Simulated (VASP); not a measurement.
# Si32As (a cell with a defect) in VASP: notebook, part 2 of 2

VASP 6.6.1.

## (3) Single point, PBE

Input file INCAR:

```
SYSTEM = Si32As
PREC = Accurate
ENCUT = 400
EDIFF = 1E-6
ISMEAR = 0
SIGMA = 0.01
LREAL = Auto
LASPH = .TRUE.
NELM = 120
ALGO = Normal
ISIF = 2
LWAVE = .FALSE.
LCHARG = .FALSE.
GGA = PE
NBANDS = 88
NELECT = 132.0
GGA_COMPAT = .FALSE.
```

Input file KPOINTS:

```
Automatic mesh
0
Gamma
  1 1 1
  0.25 0.25 0.25
```

Input file POSCAR:

```
Si32As
1.0
   -5.4700139511      5.4700139511      5.4700139511
    5.4700139511     -5.4700139511      5.4700139511
    5.4700139511      5.4700139511     -5.4700139511
Si As
32 1
Direct
   -0.0117157217     -0.0068204044      0.2466723926
   -0.0027753671      0.2524801515      0.0044262982
   -0.0070337995      0.5036328794      0.7504024976
   -0.0001593250      0.7520371458      0.4999914726
    0.2631502742      0.0091566009      0.0140723653
    0.2415328205      0.2464524152      0.7531690896
    0.2190451996      0.4945334042      0.5000014760
    0.2426125686      0.7398720702      0.2448810675
    0.4977747104     -0.0050965790      0.7552243966
    0.4767425981      0.2048172089      0.5001873778
    0.5064182535      0.5142116380      0.2240047715
    0.4927347205      0.7480805913     -0.0044597438
    0.7492185252      0.0076251432      0.4999993472
    0.7426116863      0.2532572531      0.2496098801
    0.7490646780      0.4949767220     -0.0141860393
    0.7820264574      0.7897206250      0.7755866725
   -0.0052916588     -0.0014416975      0.4999450811
   -0.0154475079      0.2410272357      0.2454017691
   -0.0019415126      0.4958736232     -0.0046537282
    0.0191162411      0.7662609011      0.7638117984
    0.2304410383     -0.0202368877      0.2404468954
    0.2467879116      0.2502613141      0.0063093186
    0.2390891329      0.4956320546      0.7545529430
    0.2492373052      0.7522582947      0.5000212635
    0.5026879619      0.0005470222      0.0046985948
    0.4899505089      0.2391142510      0.7596570094
    0.4267053153      0.4237799848      0.5006542136
    0.4987636406      0.7620607106      0.2489575920
    0.7497673795      0.0129324935      0.7509899781
    0.7411398763      0.2559900878      0.4999946051
    0.7553972647      0.5024568752      0.2360952633
    0.7402793509      0.7437458896     -0.0064749784
    0.6721897148      0.5569433009      0.4995886835
```

Potentials or basis: VASP PAW PBE potentials, release 64 (Si, As).

Launch:

```
$ cat potpaw_PBE.64/Si/POTCAR potpaw_PBE.64/As/POTCAR > POTCAR
$ mpirun -np 1 vasp_std > vasp.out
```

OUTCAR:

```text
SYSTEM = Si32As
   PREC = Accurate
   ENCUT = 400
   EDIFF = 1E-6
   ISMEAR = 0
   LREAL = Auto
   LASPH = .TRUE.
   NELM = 120
   ISIF = 2
   GGA = PE
   NELECT = 132.0

 ion  position               nearest neighbor table
   1  0.988  0.993  0.247-  21 2.36  17 2.36  18 2.36  32 2.37
   2  0.997  0.252  0.004-  19 2.33  29 2.34  18 2.36  22 2.37
   3  0.993  0.504  0.750-  19 2.33  23 2.35  30 2.37  20 2.37
   4  1.000  0.752  0.500-  17 2.35  24 2.36  31 2.40  20 2.40
   5  0.263  0.009  0.014-  25 2.33  20 2.33  21 2.36  22 2.36
[... 346 lines left out ...]
  Total        1.0466397      1.1063320      8.7969073     -0.4507331     -0.5016201      0.3815048
  in kB        2.5614301      2.7075144     21.5285760     -1.1030742     -1.2276094      0.9336525
  external PRESSURE =       8.9325068 kB  Pullay stress =       0.0000000 kB

 VOLUME and BASIS-vectors are now :
 -----------------------------------------------------------------------------
  energy-cutoff  :      400.00
  volume of cell :      654.67
      direct lattice vectors                 reciprocal lattice vectors
    -5.470013951  5.470013951  5.470013951     0.000000000  0.091407445  0.091407445
     5.470013951 -5.470013951  5.470013951     0.091407445  0.000000000  0.091407445
     5.470013951  5.470013951 -5.470013951     0.091407445  0.091407445  0.000000000

 POSITION                                       TOTAL-FORCE (eV/Angst)
 -----------------------------------------------------------------------------------
      1.37608      1.32252      9.48933        -0.002101     -0.003129      0.002260
     -4.04955      4.09797      6.81169        -0.005834     -0.000447     -0.001469
      1.42805      6.78137      4.08171        -0.004891     -0.004276      0.001343
      1.37947      4.09045      6.84784        -0.002001      0.002297      0.003249
     -1.31237      1.46632      1.41255         0.009247     -0.003527     -0.004362
      4.14676      4.09294     -1.45056         0.003096      0.002545      0.004002
[... 25 lines left out ...]
      5.45356      5.41563      2.68304        -0.002199      0.005506      0.000401
      2.10236      3.36316      3.99062        -0.027931      0.039950      0.052911
 -----------------------------------------------------------------------------------
    total drift:                                0.010425     -0.007913     -0.003804

  FREE ENERGIE OF THE ION-ELECTRON SYSTEM (eV)
  ---------------------------------------------------
  free  energy   TOTEN  =      -178.8096029405 eV

  energy  without entropy=     -178.8096029405  energy(sigma->0) =     -178.80960294
```

OSZICAR:

```text
N       E                     dE             d eps       ncg     rms          rms(c)
DAV:   1     0.291466476184E+03    0.29147E+03   -0.43316E+04   176   0.101E+03
DAV:   2    -0.149329260889E+03   -0.44080E+03   -0.41537E+03   208   0.169E+02
DAV:   3    -0.181000541603E+03   -0.31671E+02   -0.30803E+02   216   0.404E+01
DAV:   4    -0.181929366436E+03   -0.92882E+00   -0.92197E+00   208   0.794E+00
DAV:   5    -0.181957641615E+03   -0.28275E-01   -0.28202E-01   208   0.132E+00    0.200E+01
DAV:   6    -0.179750114028E+03    0.22075E+01   -0.15457E+00   200   0.294E+00    0.121E+01
DAV:   7    -0.178790330070E+03    0.95978E+00   -0.29196E+00   200   0.383E+00    0.113E+00
DAV:   8    -0.178799822542E+03   -0.94925E-02   -0.22023E-01   192   0.130E+00    0.729E-01
DAV:   9    -0.178806496584E+03   -0.66740E-02   -0.27045E-02   200   0.419E-01    0.301E-01
DAV:  10    -0.178808382150E+03   -0.18856E-02   -0.31353E-03   192   0.138E-01    0.151E-01
DAV:  11    -0.178809458797E+03   -0.10766E-02   -0.10642E-03   192   0.936E-02    0.558E-02
DAV:  12    -0.178809584235E+03   -0.12544E-03   -0.14674E-04   200   0.338E-02    0.182E-02
DAV:  13    -0.178809600251E+03   -0.16016E-04   -0.27472E-05   192   0.146E-02    0.655E-03
DAV:  14    -0.178809602103E+03   -0.18527E-05   -0.28672E-06   184   0.458E-03    0.201E-03
DAV:  15    -0.178809602941E+03   -0.83716E-06   -0.68280E-07   120   0.232E-03
   1 F= -.17880960E+03 E0= -.17880960E+03  d E =-.645060E-23
```

Wall time 1.9 min (1 thread of Intel Xeon (Emerald Rapids), shared host); peak memory 0.53 GiB.

What came out:

* Free energy: -178.8096 eV
* Largest force: 0.072 eV/Å

Forces in eV/Å, atoms in the order of the input:
```
Si  -0.002 -0.003  0.002
Si  -0.006  0.000 -0.001
Si  -0.005 -0.004  0.001
Si  -0.002  0.002  0.003
Si   0.009 -0.004 -0.004
Si   0.003  0.003  0.004
Si   0.001 -0.001 -0.005
Si   0.001 -0.001  0.004
Si  -0.001 -0.002  0.003
Si   0.005 -0.007 -0.005
Si  -0.017 -0.048  0.003
Si  -0.002  0.006 -0.003
Si  -0.002  0.002  0.003
Si   0.004  0.004  0.001
Si   0.004 -0.009 -0.005
Si   0.042  0.014  0.001
Si   0.000 -0.001 -0.001
Si   0.004  0.005  0.004
Si   0.009 -0.001 -0.001
Si  -0.009  0.005 -0.002
Si   0.000  0.010  0.002
Si  -0.004  0.002 -0.003
Si  -0.003 -0.005  0.003
Si  -0.002  0.003 -0.003
Si  -0.001 -0.008 -0.001
Si  -0.009  0.001  0.003
Si   0.014 -0.018 -0.043
Si   0.003  0.007 -0.001
Si  -0.005 -0.003  0.000
Si   0.002  0.000 -0.009
Si  -0.003  0.009 -0.003
Si  -0.002  0.006  0.000
As  -0.028  0.040  0.053
```

Caveat: the k points lie up to 0.81 Å⁻¹ apart, too coarse for converged energies, forces and pressures; the cell carries a net charge on a neutralising background, which shifts energy and pressure; the cell is charged against a uniform background, so pressure and absolute levels hang on convention.
